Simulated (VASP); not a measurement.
# Re3B (Cmcm) in VASP: notebook

Runs on Re3B. Level: PBEsol. Tasks: single point.

Everything below comes from runs of VASP 6.6.1. Logs are shortened: lines on timing, memory, paths and dates and some standing lists are left out, and cuts for length are marked.

**1. The cell of the first run**

The structure is orthorhombic, space group Cmcm (No. 63). The conventional cell has a = 2.881 Å, b = 9.326 Å, c = 7.272 Å, α = 90.00°, β = 90.00°, γ = 90.00°. Within 3.1 Å of Re (site symmetry m2m) lie 3 B at 2.21 to 2.99 Å and 12 Re at 2.76 to 3.03 Å. Re (site symmetry m) has 3 B at 2.23 to 2.56 Å and 11 Re at 2.66 to 3.03 Å within 3.1 Å. B (site symmetry m2m) has 9 Re at 2.21 to 2.99 Å and 2 B at 2.88 Å within 3.0 Å.

**2. Single point, PBEsol**

The input, INCAR:

```
  PREC = Accurate
  ENCUT = 520
  EDIFF = 1E-6
  ISMEAR = 0
  SIGMA = 0.1
  LREAL = F
  LASPH = T
  NELM = 80
  ALGO = Fast
  ISIF = 2
  LWAVE = F
  LCHARG = T
  GGA = PS
  LELF = T
  LVHAR = T
  NBANDS = 34
```

The input, KPOINTS:

```
Automatic mesh
0
Gamma
  12 12 6
```

The input, POSCAR:

```
Re3B
1.0
    1.4405698107     -4.6631654228      0.0000000000
    1.4405698107      4.6631654228      0.0000000000
    0.0000000000      0.0000000000      7.2717494095
Re B
6 2
Direct
    0.5755337004      0.4244662996      0.2500000000
    0.4244662996      0.5755337004      0.7500000000
    0.8669362584      0.1330637416      0.0649778472
    0.1330637416      0.8669362584      0.5649778472
    0.1330637416      0.8669362584      0.9350221528
    0.8669362584      0.1330637416      0.4350221528
    0.2545326778      0.7454673222      0.2500000000
    0.7454673222      0.2545326778      0.7500000000
```

Potentials or basis: VASP PAW PBE potentials, release 64 (Re, B).

Command:

```sh
$ cat potpaw_PBE.64/Re/POTCAR potpaw_PBE.64/B/POTCAR > POTCAR
$ mpirun -np 1 vasp_std > vasp.out
```

OUTCAR:

```text
PREC = Accurate
   ENCUT = 520
   EDIFF = 1E-6
   ISMEAR = 0
   LREAL = F
   LASPH = T
   NELM = 80
   ISIF = 2
   GGA = PS

 ion  position               nearest neighbor table
   1  0.576  0.424  0.250-   7 2.21   7 2.21   4 2.76   4 2.76   5 2.76   5 2.76   6 2.77   3 2.77
                             3 2.77   6 2.77   6 3.03   3 3.03
   2  0.424  0.576  0.750-   8 2.21   8 2.21   3 2.76   3 2.76   6 2.76   6 2.76   5 2.77   5 2.77
                             4 2.77   4 2.77   5 3.03   4 3.03
   3  0.867  0.133  0.065-   7 2.23   7 2.23   8 2.56   5 2.66   6 2.69   2 2.76   2 2.76   1 2.77
                             1 2.77   5 2.78   5 2.78   1 3.03
   4  0.133  0.867  0.565-   8 2.23   8 2.23   7 2.56   6 2.66   5 2.69   1 2.76   1 2.76   2 2.77
                             2 2.77   6 2.78   6 2.78   2 3.03
   5  0.133  0.867  0.935-   8 2.23   8 2.23   7 2.56   3 2.66   4 2.69   1 2.76   1 2.76   2 2.77
                             2 2.77   3 2.78   3 2.78   2 3.03
   6  0.867  0.133  0.435-   7 2.23   7 2.23   8 2.56   4 2.66   3 2.69   2 2.76   2 2.76   1 2.77
                             1 2.77   4 2.78   4 2.78   1 3.03
   7  0.255  0.745  0.250-   1 2.21   1 2.21   3 2.23   3 2.23   6 2.23   6 2.23   5 2.56   4 2.56

   8  0.745  0.255  0.750-   2 2.21   2 2.21   5 2.23   4 2.23   4 2.23   5 2.23   6 2.56   3 2.56

  LATTYP: Found a base centered orthorhombic cell.
 ALAT       =     2.8811396214
 B/A-ratio  =     3.2370284232
 C/A-ratio  =     2.5239142718

  Lattice vectors:

 A1 = (   1.4405698107,  -4.6631654228,   0.0000000000)
 A2 = (   1.4405698107,   4.6631654228,   0.0000000000)
 A3 = (   0.0000000000,   0.0000000000,   7.2717494095)

Analysis of symmetry for initial positions (statically):
=====================================================================
 Subroutine PRICEL returns:
 Original cell was already a primitive cell.

 Routine SETGRP: Setting up the symmetry group for a
 base centered orthorhombic supercell.

 Subroutine GETGRP returns: Found  8 space group operations
 (whereof  4 operations were pure point group operations)
 out of a pool of  8 trial point group operations.

The static configuration has the point symmetry C_2h.
 The point group associated with its full space group is D_2h.

Analysis of symmetry for dynamics (positions and initial velocities):
=====================================================================
 Subroutine PRICEL returns:
 Original cell was already a primitive cell.

 Routine SETGRP: Setting up the symmetry group for a
 base centered orthorhombic supercell.

 Subroutine GETGRP returns: Found  8 space group operations
 (whereof  4 operations were pure point group operations)
 out of a pool of  8 trial point group operations.

[... 112 lines left out ...]
   NELM   =     80;   NELMIN=  2; NELMDL= -5     # of ELM steps
   EDIFF  = 0.1E-05   stopping-criterion for ELM
   LREAL  =      F    real-space projection
[... 7 lines left out ...]
   TEBEG  =    0.0;   TEEND  =   0.0 temperature during run
   PSTRESS=    0.0 pullay stress
   NELECT =      48.0000    total number of electrons
   NUPDOWN=      -1.0000    fix difference up-down
   EMIN   =  10.00;   EMAX   =-10.00  energy-range for DOS
   EFERMI =   0.00;   METHOD = LEGACY
   ISMEAR =     0;   SIGMA  =   0.10  broadening in eV -4-tet -1-fermi 0-gaus
   EFERMI_NEDOS =   21; number of points for ismear=-14 and -15
   IALGO  =     68    algorithm
   IMIX   =      4    mixing-type and parameters
     AMIX     =   0.40;   BMIX     =  1.00
     AMIX_MAG =   1.60;   BMIX_MAG =  1.00
  volume/ion in A,a.u.               =      12.21        82.41
  Fermi-wavevector in a.u.,A,eV,Ry     =   1.291796  2.441140 22.704540  1.668737
  Thomas-Fermi vector in A             =   2.423544
   LORBIT       =      0    0 simple, 1 ext, 2 COOP (PROOUT), +10 PAW based schemes
   GGA     = PS    functional components
   LHFCALC =     F    Hartree Fock is set to
   AEXX    =    0.0000 exact exchange contribution
   IVDW    =     0    specifies the selected vdW correction
   LEPSILON=     F    determine dielectric tensor
   LRPA    =     F    only Hartree local field effects (RPA)
 non-spin polarized calculation
 RMM-DIIS sequential band-by-band and
 Gauss-broadening in eV      SIGMA  =   0.10
  energy-cutoff  :      520.00
  volume of cell :       97.70
 maximum number of plane-waves:      2663
   NGX = 19   NGY = 19   NGZ = 27

 number of electron      48.0000000 magnetization

 Free energy of the ion-electron system (eV)
  ---------------------------------------------------
  ext. energy  EPLUGINS =         0.00000000
  ---------------------------------------------------
  free energy    TOTEN  =       -96.04121686 eV

  energy without entropy =      -96.02174964  energy(sigma->0) =      -96.03148325

 E-fermi :   8.6648     XC(G=0): -13.8485

 val. band max:        8.6561662113   @ k =  -0.1667   0.0833   0.3333
 cond. band min:       8.6648336385   @ k =   0.5000   0.4167   0.3333
 fundamental gap:      0.0086674273
 Fermi energy:         8.6648067986

 k-point     1 :       0.0000    0.0000    0.0000
  band No.  band energies     occupation
      1      -3.5974      2.00000
      2      -1.5091      2.00000
      3       0.5623      2.00000
      4       0.7666      2.00000
      5       2.2124      2.00000
      6       3.0932      2.00000
[... 877 lines left out ...]
     33      11.5557      0.00000
     34      12.3427      0.00000

 [... further k-points ...]
[... 5 lines left out ...]
  --------------------------------------------------------------------------------------
  -------------------------------------------------------------------------------------
  Total        0.6864018      0.5517253      0.6017232      0.0000000      0.0000000      0.0000000
  in kB       11.2565410      9.0479347      9.8678682      0.0000000      0.0000000      0.0000000
  external PRESSURE =      10.0574480 kB  Pullay stress =       0.0000000 kB

 VOLUME and BASIS-vectors are now :
 -----------------------------------------------------------------------------
  energy-cutoff  :      520.00
  volume of cell :       97.70
      direct lattice vectors                 reciprocal lattice vectors
     1.440569811 -4.663165423  0.000000000     0.347084880 -0.107223303  0.000000000
     1.440569811  4.663165423  0.000000000     0.347084880  0.107223303  0.000000000
     0.000000000  0.000000000  7.271749409     0.000000000  0.000000000  0.137518490

 POSITION                                       TOTAL-FORCE (eV/Angst)
 -----------------------------------------------------------------------------------
      1.44057     -0.70445      1.81794         0.000000      0.065293     -0.000000
      1.44057      0.70445      5.45381         0.000000     -0.065293     -0.000000
      1.44057     -3.42217      0.47250         0.000000     -0.071206     -0.031984
      1.44057      3.42217      4.10838         0.000000      0.071206     -0.031984
      1.44057      3.42217      6.79925         0.000000      0.071206      0.031984
      1.44057     -3.42217      3.16337         0.000000     -0.071206      0.031984
      1.44057      2.28931      1.81794         0.000000     -0.009249     -0.000000
      1.44057     -2.28931      5.45381         0.000000      0.009249     -0.000000
 -----------------------------------------------------------------------------------
    total drift:                               -0.000000      0.000000     -0.000000

  FREE ENERGIE OF THE ION-ELECTRON SYSTEM (eV)
  ---------------------------------------------------
  free  energy   TOTEN  =       -96.0412168622 eV

  energy  without entropy=      -96.0217496433  energy(sigma->0) =      -96.03148325
```

stdout:

```text
POSCAR found type information on POSCAR ReB
 POSCAR found :  2 types and       8 ions
 scaLAPACK will be used
 -----------------------------------------------------------------------------
|                                                                             |
|                                                                             |
|     You enforced a specific xc type in the INCAR file but a different       |
|     I HOPE YOU KNOW WHAT YOU ARE DOING!                                     |
|                                                                             |
 -----------------------------------------------------------------------------

 LDA part: xc-table for (Slater+PW92), standard interpolation
 POSCAR, INCAR and KPOINTS ok, starting setup
 FFT: planning ... GRIDC
 FFT: planning ... GRID_SOFT
 FFT: planning ... GRID
 WAVECAR not read
 entering main loop
```

Run time: 51 min. Hardware: 1 thread of Intel Xeon 8259CL, shared host; peak memory 0.55 GiB.

What came out:

```yaml
Free_energy: -96.0412 eV
Pressure: 1.0 GPa
Largest_force: 0.078 eV/Å
Band_gap_on_the_k_mesh: zero (bands 24 and 25 overlap by 2.13 eV)
```

Forces in eV/Å, atoms in the order of the input:
```
Re   0.000  0.065  0.000
Re   0.000 -0.065  0.000
Re   0.000 -0.071 -0.032
Re   0.000  0.071 -0.032
Re   0.000  0.071  0.032
Re   0.000 -0.071  0.032
B    0.000 -0.009  0.000
B    0.000  0.009  0.000
```

Caveat: the PAW data sets were made with another functional, which shifts forces and pressure a little; spin-orbit coupling is left out, which moves the levels of the heavy elements.

**3. Single point, PBEsol (13.43 Å³/atom)**

This run uses another cell than the first one, of 13.43 Å³/atom.

The input, INCAR:

```
ALGO = Normal
EDIFF = 1E-6
ENCUT = 600
GGA = PS
GGA_COMPAT = False
ISIF = 2
ISMEAR = 0
LASPH = True
LCHARG = False
LREAL = False
LWAVE = False
NBANDS = 34
NELM = 120
PREC = Accurate
SIGMA = 0.1
```

The input, KPOINTS:

```
k-points
0
Gamma
  12 12 6
```

The input, POSCAR:

```
Re3B
1.0
    1.4843656275     -4.8052331585      0.0000000000
    1.4843656275      4.8052331585      0.0000000000
    0.0000000000      0.0000000000      7.5334058745
Re B
6 2
Direct
    0.5779121619      0.4220878381      0.2500000000
    0.4220878381      0.5779121619      0.7500000000
    0.8681599495      0.1318400505      0.0676183312
    0.1318400505      0.8681599495      0.5676183312
    0.1318400505      0.8681599495      0.9323816688
    0.8681599495      0.1318400505      0.4323816688
    0.2561345896      0.7438654104      0.2500000000
    0.7438654104      0.2561345896      0.7500000000
```

Potentials or basis: VASP PAW PBE potentials, release 64 (Re, B).

Command:

```sh
$ cat potpaw_PBE.64/Re/POTCAR potpaw_PBE.64/B/POTCAR > POTCAR
$ mpirun -np 1 vasp_std > vasp.out
```

Run time: 15 min. Hardware: 1 thread of Oxide Virtual Turin-like, shared host; peak memory 0.7 GiB.

Results (log left out):

| Item | Value |
| --- | --- |
| Free energy | -95.0832 eV |
| Pressure | -29.8 GPa |
| Largest force | 0.057 eV/Å |
| Band gap on the k mesh | zero (bands 24 and 25 overlap by 1.84 eV) |

Forces on the atoms (eV/Å):
```
Re   0.000  0.046  0.000
Re   0.000 -0.046  0.000
Re   0.000 -0.052 -0.024
Re   0.000  0.052 -0.024
Re   0.000  0.052  0.024
Re   0.000 -0.052  0.024
B    0.000 -0.006  0.000
B    0.000  0.006  0.000
```

Stress tensor (GPa, compression positive):
```
-29.71   0.00   0.00
  0.00 -29.92   0.00
  0.00   0.00 -29.77
```

Levels at points of the mesh, in eV from the Fermi level:
```tsv
k point	band 21	band 22	band 23	band 24	band 25	band 26	band 27	band 28
(0.00, 0.00, 0.00)	-1.50	-1.29	-0.76	-0.63	-0.13	0.06	0.31	0.48
(0.50, 0.00, 0.00)	-1.17	-0.70	-0.64	1.30	1.54	1.73	1.87	2.24
(0.50, 0.50, 0.00)	-1.53	-1.41	-1.39	-1.01	-0.50	-0.37	0.72	0.79
(0.00, 0.00, 0.50)	-1.45	-1.45	-0.92	-0.92	-0.06	-0.06	0.69	0.69
(0.50, 0.00, 0.50)	-1.11	-1.11	0.68	0.68	1.40	1.40	1.99	1.99
(0.50, 0.50, 0.50)	-0.68	-0.68	-0.47	-0.47	0.19	0.19	0.55	0.55
```

Caveat: the cell stands under tension; the PAW data sets were made with another functional, which shifts forces and pressure a little; spin-orbit coupling is left out, which moves the levels of the heavy elements.
